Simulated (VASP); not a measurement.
# Pb3SO6 (P2_1/m) in VASP: electric field gradients with LDA

Aim: the electric field gradients of Pb3SO6 with LDA.

All numbers are computed with VASP 6.6.1; they aren't measurements. Logs are shortened: lines on timing, memory, paths and dates and some standing lists are left out, and cuts for length are marked.

## 1. The cell of the first run

It takes space group P2_1/m (No. 11, monoclinic). Conventional cell: a = 7.182 Å, b = 5.785 Å, c = 8.053 Å, α = 90.00°, β = 102.40°, γ = 90.00°. Pb (site symmetry m) has 5 O at 2.21 to 2.76 Å within 2.9 Å. Pb (site symmetry m) has 9 O at 2.30 to 3.14 Å within 3.2 Å. Pb (site symmetry m) has 7 O at 2.38 to 3.11 Å within 3.2 Å. S (site symmetry m) has 4 O at 1.48 to 1.52 Å within 2.0 Å. O (site symmetry m) has 1 S at 1.48 Å within 2.0 Å. O (site symmetry 1) has 1 S at 1.50 Å within 2.0 Å. O (site symmetry 1) has 4 Pb at 2.21 to 2.44 Å and 3 O at 2.88 to 2.90 Å within 2.9 Å. O (site symmetry m) has 1 S at 1.52 Å within 2.0 Å.

## 2. Electric field gradients, LDA

INCAR

```
SYSTEM = Pb3SO6
PREC = Accurate
ENCUT = 520
EDIFF = 1E-8
ISMEAR = -1
SIGMA = 0.02
LREAL = Auto
LASPH = .True.
NELM = 100
ALGO = Normal
ISIF = 2
LWAVE = .False.
LCHARG = .False.
LEFG = .True.
NBANDS = 100
```

KPOINTS

```
regular mesh
0
Gamma
  3 4 3
  0 0 0
```

POSCAR

```
Pb3SO6
1.0
    7.1816000000      0.0000000000      0.0000000000
    0.0000000000      5.7848000000      0.0000000000
   -1.7285342900      0.0000000000      7.8650973960
Pb S O
6 2 12
Direct
    0.6016468027      0.2500000000      0.4150229236
    0.3983531973      0.7500000000      0.5849770764
    0.2294724361      0.2500000000      0.8500260053
    0.7705275639      0.7500000000      0.1499739947
    0.0822194487      0.2500000000      0.3742683308
    0.9177805513      0.7500000000      0.6257316692
    0.7083636567      0.2500000000      0.8597698174
    0.2916363433      0.7500000000      0.1402301826
    0.8436021602      0.2500000000      0.0269495281
    0.1563978398      0.7500000000      0.9730504719
    0.5823825302      0.4594759312      0.8400405490
    0.4176174698      0.9594759312      0.1599594510
    0.4176174698      0.5405240688      0.1599594510
    0.5823825302      0.0405240688      0.8400405490
    0.8208103513     -0.0006253485      0.3779066563
    0.1791896487      0.4993746515      0.6220933437
    0.1791896487      1.0006253485      0.6220933437
    0.8208103513      0.5006253485      0.3779066563
    0.8216250134      0.2500000000      0.7209911008
    0.1783749866      0.7500000000      0.2790088992
```

Potentials or basis: VASP PAW LDA potentials, release 64 (Pb_d, S, O).

Run with:

```
> cat potpaw_LDA.64/Pb_d/POTCAR potpaw_LDA.64/S/POTCAR potpaw_LDA.64/O/POTCAR > POTCAR
> mpirun -np 1 vasp_std > vasp.out
```

OUTCAR:

```text
SYSTEM = Pb3SO6
   PREC = Accurate
   ENCUT = 520
   EDIFF = 1E-8
   ISMEAR = -1
   LREAL = Auto
   LASPH = .True.
   NELM = 100
   ISIF = 2

 ion  position               nearest neighbor table
   1  0.602  0.250  0.415-  15 2.21  18 2.21  19 2.63  13 2.76  12 2.76   5 3.54   2 3.64   2 3.64
                             5 3.67   6 3.84   6 3.84   4 3.94   4 3.94
   2  0.398  0.750  0.585-  16 2.21  17 2.21  20 2.63  14 2.76  11 2.76   6 3.54   1 3.64   1 3.64
                             6 3.67   5 3.84   5 3.84   3 3.94   3 3.94
   3  0.229  0.250  0.850-  16 2.30  17 2.30  11 2.83  14 2.83  19 2.89   7 3.42   5 3.75   6 3.86
                             6 3.86   2 3.94   2 3.94
   4  0.771  0.750  0.150-  15 2.30  18 2.30  12 2.83  13 2.83  20 2.89   8 3.42   6 3.75   5 3.86
                             5 3.86   1 3.94   1 3.94
   5  0.082  0.250  0.374-  15 2.38  18 2.38  17 2.44  16 2.44   9 2.95   1 3.54   1 3.67   3 3.75
                             2 3.84   2 3.84   6 3.86   6 3.86   4 3.86   4 3.86
   6  0.918  0.750  0.626-  16 2.38  17 2.38  15 2.44  18 2.44  10 2.95   2 3.54   2 3.67   4 3.75
                             1 3.84   1 3.84   5 3.86   5 3.86   3 3.86   3 3.86
   7  0.708  0.250  0.860-   9 1.48  11 1.50  14 1.50  19 1.52   3 3.42
   8  0.292  0.750  0.140-  10 1.48  12 1.50  13 1.50  20 1.52   4 3.42
   9  0.844  0.250  0.027-   7 1.48   5 2.95
  10  0.156  0.750  0.973-   8 1.48   6 2.95
  11  0.582  0.459  0.840-   7 1.50   2 2.76   3 2.83
  12  0.418  0.959  0.160-   8 1.50   1 2.76   4 2.83
  13  0.418  0.541  0.160-   8 1.50   1 2.76   4 2.83
  14  0.582  0.041  0.840-   7 1.50   2 2.76   3 2.83
  15  0.821  0.999  0.378-   1 2.21   4 2.30   5 2.38   6 2.44
  16  0.179  0.499  0.622-   2 2.21   3 2.30   6 2.38   5 2.44
  17  0.179  0.001  0.622-   2 2.21   3 2.30   6 2.38   5 2.44
  18  0.821  0.501  0.378-   1 2.21   4 2.30   5 2.38   6 2.44
  19  0.822  0.250  0.721-   7 1.52   1 2.63   3 2.89
  20  0.178  0.750  0.279-   8 1.52   2 2.63   4 2.89

  LATTYP: Found a simple monoclinic cell.
 ALAT       =     7.1816000000
 B/A-ratio  =     0.8055029520
 C/A-ratio  =     1.1213100145
 COS(beta)  =    -0.2146500956

  Lattice vectors:

 A1 = (   7.1816000000,   0.0000000000,   0.0000000000)
 A2 = (   0.0000000000,   5.7848000000,   0.0000000000)
[... 1698 lines left out ...]

  FORCE on cell =-STRESS in cart. coord.  units (eV):
  Direction    XX          YY          ZZ          XY          YZ          ZX
  --------------------------------------------------------------------------------------
  -------------------------------------------------------------------------------------
  Total      -10.5980003    -10.1187101     -9.5027793      0.0000000      0.0000000     -1.3764255
  in kB      -51.9661862    -49.6160369    -46.5958843      0.0000000      0.0000000     -6.7491583
  external PRESSURE =     -49.3927025 kB  Pullay stress =       0.0000000 kB

 VOLUME and BASIS-vectors are now :
 -----------------------------------------------------------------------------
  energy-cutoff  :      520.00
  volume of cell :      326.75
      direct lattice vectors                 reciprocal lattice vectors
     7.181600000  0.000000000  0.000000000     0.139244737  0.000000000  0.030602202
     0.000000000  5.784800000  0.000000000     0.000000000  0.172866823  0.000000000
    -1.728534290  0.000000000  7.865097396     0.000000000  0.000000000  0.127144007

 POSITION                                       TOTAL-FORCE (eV/Angst)
 -----------------------------------------------------------------------------------
      3.60341      1.44620      3.26420         0.396678     -0.000000     -0.092450
      1.84966      4.33860      4.60090        -0.396678     -0.000000      0.092450
      0.17868      1.44620      6.68554         0.106866     -0.000000     -0.364992
      5.27439      4.33860      1.17956        -0.106866     -0.000000      0.364992
     -0.05647      1.44620      2.94366        -0.335692     -0.000000      0.272258
      5.50953      4.33860      4.92144         0.335692     -0.000000     -0.272258
[... 12 lines left out ...]
      4.65432      1.44620      5.67067        -0.483833     -0.000000      0.409131
      0.79874      4.33860      2.19443         0.483833     -0.000000     -0.409131
 -----------------------------------------------------------------------------------
    total drift:                                0.000000      0.000000      0.000000

  FREE ENERGIE OF THE ION-ELECTRON SYSTEM (eV)
  ---------------------------------------------------
  free  energy   TOTEN  =      -130.3728905527 eV

  energy  without entropy=     -130.3728905527  energy(sigma->0) =     -130.37289055

 Electric field gradients (V/A^2)
---------------------------------------------------------------------
 ion       V_xx      V_yy      V_zz      V_xy      V_xz      V_yz
---------------------------------------------------------------------
   1    -504.182   -36.226   540.408    -0.000   222.876    -0.000
   2    -504.182   -36.226   540.408    -0.000   222.876    -0.000
   3     434.566   -32.607  -401.960     0.000    61.325    -0.000
   4     434.566   -32.607  -401.960    -0.000    61.325    -0.000
   5    -143.129    98.290    44.838     0.000   111.663     0.000
   6    -143.129    98.290    44.838    -0.000   111.663    -0.000
[... 12 lines left out ...]
  19      33.361   -75.934    42.573     0.000   -88.245     0.000
  20      33.361   -75.934    42.573     0.000   -88.245    -0.000
---------------------------------------------------------------------

 Electric field gradients after diagonalization (V/A^2)
 (convention: |V_zz| > |V_xx| > |V_yy|)
----------------------------------------------------------------------
 ion       V_xx      V_yy      V_zz     asymmetry (V_yy - V_xx)/ V_zz
----------------------------------------------------------------------
   1    -549.747   -36.226   585.973       0.876
   2    -549.747   -36.226   585.973       0.876
   3    -406.431   -32.607   439.038       0.851
   4    -406.431   -32.607   439.038       0.851
   5      98.290    96.805  -195.095       0.008
   6      98.290    96.805  -195.095       0.008
[... 12 lines left out ...]
  19     -75.934   -50.398   126.332       0.202
  20     -75.934   -50.398   126.332       0.202
----------------------------------------------------------------------

           NMR quadrupolar parameters

 Cq : quadrupolar parameter    Cq=e*Q*V_zz/h
 eta: asymmetry parameters     (V_yy - V_xx)/ V_zz
 Q  : nuclear electric quadrupole moment in mb (millibarn)
----------------------------------------------------------------------
 ion       Cq(MHz)       eta       Q (mb)
----------------------------------------------------------------------
   1       1.417       0.876       1.000
   2       1.417       0.876       1.000
   3       1.062       0.851       1.000
   4       1.062       0.851       1.000
   5      -0.472       0.008       1.000
   6      -0.472       0.008       1.000
[... 12 lines left out ...]
  19       0.305       0.202       1.000
  20       0.305       0.202       1.000
----------------------------------------------------------------------
```

OSZICAR:

```text
N       E                     dE             d eps       ncg     rms          rms(c)
DAV:   1     0.251441998963E+04    0.25144E+04   -0.78315E+04  3000   0.193E+03
DAV:   2     0.383018407671E+03   -0.21314E+04   -0.20517E+04  3184   0.557E+02
DAV:   3    -0.103282631972E+03   -0.48630E+03   -0.46250E+03  3604   0.280E+02
[... 11 lines left out ...]
DAV:  15    -0.130372891380E+03   -0.16103E-05   -0.14045E-05  3920   0.147E-02    0.118E-02
DAV:  16    -0.130372890547E+03    0.83292E-06   -0.46771E-06  4320   0.114E-02    0.425E-03
DAV:  17    -0.130372890631E+03   -0.83906E-07   -0.63793E-07  4096   0.372E-03    0.253E-03
DAV:  18    -0.130372890553E+03    0.77893E-07   -0.51493E-07  3712   0.272E-03    0.177E-03
DAV:  19    -0.130372890553E+03   -0.10550E-09   -0.14840E-07  3424   0.153E-03    0.959E-04
DAV:  20    -0.130372890553E+03    0.52023E-09   -0.13692E-08  1912   0.536E-04
   1 F= -.13037289E+03 E0= -.13037289E+03  d E =-.429926E-12
```

It took 8.9 min on 1 thread of Intel Xeon 6975P-C (Granite Rapids), shared host; peak memory 0.5 GiB.

Results:

| Quantity | Value |
| --- | --- |
| Free energy | -130.3729 eV |
| Pressure | -4.9 GPa |
| Largest force | 0.841 eV/Å |
| Band gap on the k mesh | 2.80 eV (least direct gap 2.89 eV) |
| Largest electric field gradient by atom | Pb +586.0, +439.0, -195.1 (each value once); S -13.1; O +128.4, +129.5, +24.2, +126.3 (each value once) V/Å² |

Forces on the atoms (eV/Å):
```
Pb   0.397  0.000 -0.092
Pb  -0.397  0.000  0.092
Pb   0.107  0.000 -0.365
Pb  -0.107  0.000  0.365
Pb  -0.336  0.000  0.272
Pb   0.336  0.000 -0.272
S   -0.047  0.000  0.104
S    0.047  0.000 -0.104
O   -0.413  0.000 -0.733
O    0.413  0.000  0.733
O    0.379 -0.644  0.033
O   -0.379 -0.644 -0.033
O   -0.379  0.644 -0.033
O    0.379  0.644  0.033
O    0.013  0.043  0.004
O   -0.013  0.043 -0.004
O   -0.013 -0.043 -0.004
O    0.013 -0.043  0.004
O   -0.484  0.000  0.409
O    0.484  0.000 -0.409
```

Stress tensor (GPa, compression positive):
```
-5.20  0.00 -0.67
 0.00 -4.96  0.00
-0.67  0.00 -4.66
```

Electric field gradients, principal values (V/Å²):
| atom | least | middle | greatest (by size) |
| --- | --- | --- | --- |
| 1 Pb | -36.226 | -549.747 | 585.973 |
| 2 Pb | -36.226 | -549.747 | 585.973 |
| 3 Pb | -32.607 | -406.431 | 439.038 |
| 4 Pb | -32.607 | -406.431 | 439.038 |
| 5 Pb | 96.805 | 98.290 | -195.095 |
| 6 Pb | 96.805 | 98.290 | -195.095 |
| 7 S | 3.333 | 9.791 | -13.124 |
| 8 S | 3.333 | 9.791 | -13.124 |
| 9 O | -59.716 | -68.719 | 128.435 |
| 10 O | -59.716 | -68.719 | 128.435 |
| 11 O | -62.237 | -67.268 | 129.505 |
| 12 O | -62.237 | -67.268 | 129.505 |
| 13 O | -62.237 | -67.268 | 129.505 |
| 14 O | -62.237 | -67.268 | 129.505 |
| 15 O | -8.951 | -15.276 | 24.227 |
| 16 O | -8.951 | -15.276 | 24.227 |
| 17 O | -8.951 | -15.276 | 24.227 |
| 18 O | -8.951 | -15.276 | 24.227 |
| 19 O | -50.398 | -75.934 | 126.332 |
| 20 O | -50.398 | -75.934 | 126.332 |

Caveat: the cell stands under tension; without QUAD_EFG the Cq values of the log hold for a quadrupole moment of 1 mb, not for the nuclei; spin-orbit coupling is left out, which moves the levels of the heavy elements; an odd mesh through Γ misses points on the zone boundary, where band edges can lie.
